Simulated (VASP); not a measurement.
# ZnPt3 (Pm-3m) in VASP: relaxation of cell and atoms with r2SCAN

Aim: the relaxation of cell and atoms of ZnPt3 with r2SCAN.

Everything below comes from runs of VASP 6.6.1. Logs are shortened: lines on timing, memory, paths and dates and some standing lists are left out, and cuts for length are marked.

## Step 1: The cell of the first run

The structure is cubic, space group Pm-3m (No. 221). Conventional cell: a = 3.893 Å, b = 3.893 Å, c = 3.893 Å, α = 90.00°, β = 90.00°, γ = 90.00°. Within 3.6 Å of Zn (site symmetry m-3m) lie 12 Pt at 2.75 Å. Pt (site symmetry 4/mmm) has 4 Zn at 2.75 Å and 8 Pt at 2.75 Å within 3.6 Å.

## Step 2: Relaxation of cell and atoms, r2SCAN

The input, POSCAR:

```
ZnPt3
1.0
    3.8930000000      0.0000000000      0.0000000000
    0.0000000000      3.8930000000      0.0000000000
    0.0000000000      0.0000000000      3.8930000000
Zn Pt
1 3
Direct
    0.0000000000      0.0000000000      0.0000000000
    0.0000000000      0.5000000000      0.5000000000
    0.5000000000      0.0000000000      0.5000000000
    0.5000000000      0.5000000000      0.0000000000
```

The input, INCAR.step1:

```
ALGO     = Normal         # electronic algorithm
EDIFF    = 1E-4           # SCF threshold, eV
ENCUT    = 600            # plane-wave cutoff, eV
GGA      = PE             # functional
ISMEAR   = -1             # smearing method
LASPH    = True           # aspherical terms in the spheres
LCHARG   = False          # write CHGCAR
LREAL    = False          # projectors in reciprocal space
LWAVE    = True           # write WAVECAR
NELM     = 60             # most SCF steps
PREC     = Accurate       # precision mode
SIGMA    = 0.1            # smearing width, eV
```

The input, INCAR.step2:

```
ALGO     = Normal         # electronic algorithm
EDIFF    = 1E-6           # SCF threshold, eV
EDIFFG   = -0.01          # ionic threshold
ENCUT    = 600            # plane-wave cutoff, eV
IBRION   = 2              # ionic algorithm
ISIF     = 3              # what is computed and relaxed
ISMEAR   = -1             # smearing method
ISTART   = 1            
LASPH    = True           # aspherical terms in the spheres
LCHARG   = False          # write CHGCAR
LMIXTAU  = True         
LREAL    = False          # projectors in reciprocal space
LWAVE    = False          # write WAVECAR
METAGGA  = R2SCAN         # meta-GGA
NELM     = 60             # most SCF steps
NSW      = 80             # ionic steps
PREC     = Accurate       # precision mode
SIGMA    = 0.1            # smearing width, eV
```

The input, KPOINTS:

```
k-points
0
Gamma
  8 8 8
```

Potentials or basis: VASP PAW PBE potentials, release 64 (Zn, Pt).

The run is started by

```console
$ cat potpaw_PBE.64/Zn/POTCAR potpaw_PBE.64/Pt/POTCAR > POTCAR
$ cp INCAR.step1 INCAR
$ mpirun -np 1 vasp_std > vasp.out
$ cp INCAR.step2 INCAR
$ mpirun -np 1 vasp_std > vasp.out
```

OUTCAR:

```text
EDIFF = 1E-6
   EDIFFG = -0.01
   ENCUT = 600
   IBRION = 2
   ISIF = 3
   ISMEAR = -1
   ISTART = 1
   LASPH = True
   LREAL = False
   METAGGA = R2SCAN
   NELM = 60
   NSW = 80
   PREC = Accurate

 ion  position               nearest neighbor table
   1  0.000  0.000  0.000-   2 2.75   3 2.75   4 2.75   2 2.75   3 2.75   2 2.75   4 2.75   2 2.75
                             3 2.75   4 2.75   3 2.75   4 2.75
   2  0.000  0.500  0.500-   1 2.75   3 2.75   4 2.75   1 2.75   4 2.75   1 2.75   3 2.75   1 2.75
                             3 2.75   4 2.75   4 2.75   3 2.75
   3  0.500  0.000  0.500-   1 2.75   2 2.75   4 2.75   1 2.75   4 2.75   2 2.75   4 2.75   4 2.75
                             1 2.75   2 2.75   1 2.75   2 2.75
   4  0.500  0.500  0.000-   1 2.75   2 2.75   3 2.75   2 2.75   3 2.75   1 2.75   3 2.75   3 2.75
                             1 2.75   2 2.75   2 2.75   1 2.75

  LATTYP: Found a simple cubic cell.
 ALAT       =     3.8930000000

  Lattice vectors:

 A1 = (   3.8930000000,   0.0000000000,   0.0000000000)
 A2 = (   0.0000000000,   3.8930000000,   0.0000000000)
 A3 = (   0.0000000000,   0.0000000000,   3.8930000000)

Analysis of symmetry for initial positions (statically):
=====================================================================
 Subroutine PRICEL returns:
 Original cell was already a primitive cell.

 Routine SETGRP: Setting up the symmetry group for a
 simple cubic supercell.

 Subroutine GETGRP returns: Found 48 space group operations
 (whereof 48 operations were pure point group operations)
 out of a pool of 48 trial point group operations.

The static configuration has the point symmetry O_h .

Analysis of symmetry for dynamics (positions and initial velocities):
=====================================================================
 Subroutine PRICEL returns:
 Original cell was already a primitive cell.

 Routine SETGRP: Setting up the symmetry group for a
 simple cubic supercell.

 Subroutine GETGRP returns: Found 48 space group operations
 (whereof 48 operations were pure point group operations)
 out of a pool of 48 trial point group operations.

The dynamic configuration has the point symmetry O_h .

 Subroutine INISYM returns: Found 48 space group operations
 (whereof 48 operations are pure point group operations),
 and found     1 'primitive' translations

----------------------------------------------------------------------------------------

                                     Primitive cell

  volume of cell :      59.0002

  direct lattice vectors                    reciprocal lattice vectors
[... 102 lines left out ...]
   NELECT =      42.0000    total number of electrons
   NUPDOWN=      -1.0000    fix difference up-down
   EMIN   =  10.00;   EMAX   =-10.00  energy-range for DOS
   EFERMI =   0.00;   METHOD = LEGACY
   ISMEAR =    -1;   SIGMA  =   0.10  broadening in eV -4-tet -1-fermi 0-gaus
   EFERMI_NEDOS =   21; number of points for ismear=-14 and -15
   IALGO  =     38    algorithm
   IMIX   =      4    mixing-type and parameters
     AMIX     =   0.40;   BMIX     =  1.00
     AMIX_MAG =   1.60;   BMIX_MAG =  1.00
  volume/ion in A,a.u.               =      14.75        99.54
  Fermi-wavevector in a.u.,A,eV,Ry     =   1.461751  2.762310 29.071803  2.136717
  Thomas-Fermi vector in A             =   2.578046
   LORBIT       =      0    0 simple, 1 ext, 2 COOP (PROOUT), +10 PAW based schemes
   METAGGA = R2SCAN    functional components
   LHFCALC =     F    Hartree Fock is set to
   AEXX    =    0.0000 exact exchange contribution
   IVDW    =     0    specifies the selected vdW correction
   LEPSILON=     F    determine dielectric tensor
   LRPA    =     F    only Hartree local field effects (RPA)
 conjugate gradient relaxation of ions
 non-spin polarized calculation
  energy-cutoff  :      600.00
  volume of cell :       59.00
 maximum number of plane-waves:      1996
 NGX is ok and might be reduce to    32
   NGX = 15   NGY = 15   NGZ = 15

--------------------------------------- Ionic step        1  -------------------------------------------

 number of electron      41.9999986 magnetization

 Free energy of the ion-electron system (eV)
  ---------------------------------------------------
  ext. energy  EPLUGINS =         0.00000000
  ---------------------------------------------------
  free energy    TOTEN  =      -164.91127310 eV

  energy without entropy =     -164.81250514  energy(sigma->0) =     -164.86188912

------------------------ aborting loop because EDIFF is reached ----------------------------------------

  FORCE on cell =-STRESS in cart. coord.  units (eV):
  Direction    XX          YY          ZZ          XY          YZ          ZX
  --------------------------------------------------------------------------------------
  -------------------------------------------------------------------------------------
  Total        0.4762215      0.4762215      0.4762215     -0.0000000     -0.0000000      0.0000000
  in kB       12.9320206     12.9320206     12.9320206     -0.0000000     -0.0000000      0.0000000
  external PRESSURE =      12.9320206 kB  Pullay stress =       0.0000000 kB
[... 63 lines left out ...]
--------------------------------------- Ionic step        3  -------------------------------------------

 number of electron      41.9999985 magnetization

 Free energy of the ion-electron system (eV)
  ---------------------------------------------------
  ext. energy  EPLUGINS =         0.00000000
  ---------------------------------------------------
  free energy    TOTEN  =      -164.91240172 eV

  energy without entropy =     -164.81283064  energy(sigma->0) =     -164.86261618

 E-fermi :   8.9564     XC(G=0): -14.2468

 val. band max:        8.8784695858   @ k =   0.3750   0.3750   0.0000
 cond. band min:       8.9645053974   @ k =   0.3750   0.3750   0.1250
 fundamental gap:      0.0860358116
 Fermi energy:         8.9564295608

 k-point     1 :       0.0000    0.0000    0.0000
  band No.  band energies     occupation
      1      -1.4644      2.00000
      2       1.2315      2.00000
      3       1.2315      2.00000
      4       1.4499      2.00000
      5       1.4499      2.00000
      6       1.4499      2.00000
[... 661 lines left out ...]
     24      11.4402      0.00000
     25      15.6749      0.00000

 [... further k-points ...]

------------------------ aborting loop because EDIFF is reached ----------------------------------------

  FORCE on cell =-STRESS in cart. coord.  units (eV):
  Direction    XX          YY          ZZ          XY          YZ          ZX
  --------------------------------------------------------------------------------------
  -------------------------------------------------------------------------------------
  Total        0.0323905      0.0323905      0.0323905     -0.0000000      0.0000000      0.0000000
  in kB        0.8751879      0.8751879      0.8751879     -0.0000000      0.0000000      0.0000000
  external PRESSURE =       0.8751879 kB  Pullay stress =       0.0000000 kB
[... 19 lines left out ...]
  FREE ENERGIE OF THE ION-ELECTRON SYSTEM (eV)
  ---------------------------------------------------
  free  energy   TOTEN  =      -164.9124017202 eV

  energy  without entropy=     -164.8128306447  energy(sigma->0) =     -164.86261618

 reached required accuracy - stopping structural energy minimisation
```

OUTCAR.step1:

```text
EDIFF = 1E-4
   ENCUT = 600
   GGA = PE
   ISMEAR = -1
   LASPH = True
   LREAL = False
[... 903 lines left out ...]
      0.00000      1.94650      1.94650         0.000000      0.000000      0.000000
      1.94650      0.00000      1.94650         0.000000      0.000000      0.000000
      1.94650      1.94650      0.00000         0.000000      0.000000      0.000000
 -----------------------------------------------------------------------------------
    total drift:                                0.000000     -0.000000     -0.000000

  FREE ENERGIE OF THE ION-ELECTRON SYSTEM (eV)
  ---------------------------------------------------
  free  energy   TOTEN  =       -20.7060589725 eV

  energy  without entropy=      -20.6030547685  energy(sigma->0) =      -20.65455687
```

Wall time 8.5 min (1 thread of Oxide Virtual Turin-like, shared host); peak memory 0.2 GiB.

Results:

| Property | Result |
| --- | --- |
| Free energy | -164.9124 eV |
| Relaxed volume | 14.82 Å³/atom |
| Relaxed cell | a = 3.900 Å, b = 3.900 Å, c = 3.900 Å, α = 90.00°, β = 90.00°, γ = 90.00° |
| Space group after relaxing (to 0.05 Å) | Pm-3m (No. 221) |
| Energy gained by relaxing | 0.3 meV/atom |
| Ionic steps | 3 |
| Pressure after relaxing | 0.1 GPa |
| Band gap on the k mesh | zero (band 21 reaches 9.74 eV, above the bottom of band 22 at 8.54 eV) |

Step by step:
```
step  energy change (eV)  largest force (eV/Å)  pressure (GPa)  volume (Å³)
   1              0.0000                0.0000            1.29        59.00
   2              0.0052                0.0000           -2.67        60.02
   3             -0.0011                0.0000            0.09        59.30
```

Final structure:
```yaml
crystal:
  lattice:
    - [3.89950, 0.00000, 0.00000]
    - [0.00000, 3.89950, 0.00000]
    - [0.00000, 0.00000, 3.89950]
  atoms:
    - { symbol: Zn, position: [0.00000, 0.00000, 0.00000] }
    - { symbol: Pt, position: [0.00000, 0.50000, 0.50000] }
    - { symbol: Pt, position: [0.50000, 0.00000, 0.50000] }
    - { symbol: Pt, position: [0.50000, 0.50000, 0.00000] }
```

Caveat: the PAW data sets were made with another functional, which shifts forces and pressure a little; spin-orbit coupling is left out, which moves the levels of the heavy elements. Zero-point motion and thermal expansion aren't in these numbers.
